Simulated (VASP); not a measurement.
The system is TiNiH.

```xyz
6
Lattice="1.6691 -4.7478 0.0000 1.6691 4.7478 0.0000 0.0000 0.0000 3.8405" Properties=species:S:1:pos:R:3 pbc="T T T"
Ni    1.6691    0.8161    0.9601
Ni    1.6691   -0.8161    2.8804
Ti    1.6691    3.4008    0.9601
Ti    1.6691   -3.4008    2.8804
H     1.6691   -3.9669    0.9601
H     1.6691    3.9669    2.8804
```

The cell comes from a database or a generator and needn't be the stable form of this composition.

| Property | Result |
| --- | --- |
| Program | VASP 6.6.1 |
| Task | single point |
| Functional | PBE |
| Potentials or basis | VASP PAW PBE potentials, release 64 (Ni, Ti_sv, H) |
| Cutoff | 520 eV |
| k mesh | 8 × 8 × 7 |
| Occupations | fermi-dirac, width 0.05 eV |
| Spin | collinear spin, ferromagnetic start |
| Starting moments | [1.0, 1.0, 1.0, 1.0, 0.0, 0.0] μB |

On this cell: pressure 0.7 GPa; largest force 0.087 eV/Å; net moment 0.00 μB per cell; band gap on the k mesh none (metal or under the smearing width).

The same run follows on a disturbed copy (atoms moved at random, drawn with an rms of 0.05 Å):

```
CELL_PARAMETERS angstrom
1.66909 -4.74779 0.00000
1.66909 4.74779 0.00000
0.00000 0.00000 3.84050
ATOMIC_POSITIONS crystal
Ni 0.42976 0.59512 0.25880
Ni 0.58972 0.41014 0.76440
Ti 0.14889 0.86285 0.25893
Ti 0.86930 0.14863 0.75189
H 0.90167 0.06378 0.25033
H 0.08552 0.92599 0.75087
```

Problem. What changes?

Solution. The energy (extrapolated to zero smearing) moves by +7.9 meV/atom; pressure 1.1 GPa; largest force 0.743 eV/Å; net moment 0.00 μB per cell; band gap on the k mesh none (metal or under the smearing width).

Forces in eV/Å, atoms in the order of the input:
```
Ni  -0.738  0.072  0.042
Ni   0.169  0.058 -0.160
Ti   0.010 -0.053 -0.125
Ti  -0.056 -0.022  0.072
H    0.725  0.084  0.032
H   -0.109 -0.140  0.139
```

Stress tensor (GPa, compression positive):
```
 1.84 -0.04 -0.05
-0.04  0.98  0.41
-0.05  0.41  0.42
```

Of two timed runs behind this (PBE single point; inputs of 6 atoms), the shorter took 9.9 min of wall time and the longer 32 min, on one MPI rank of Intel Xeon Platinum 8375C (Ice Lake) or Intel Xeon Platinum 8488C (Sapphire Rapids). Launch command: `mpirun -np 1 vasp_std > vasp.out`. The hosts were shared with other jobs.
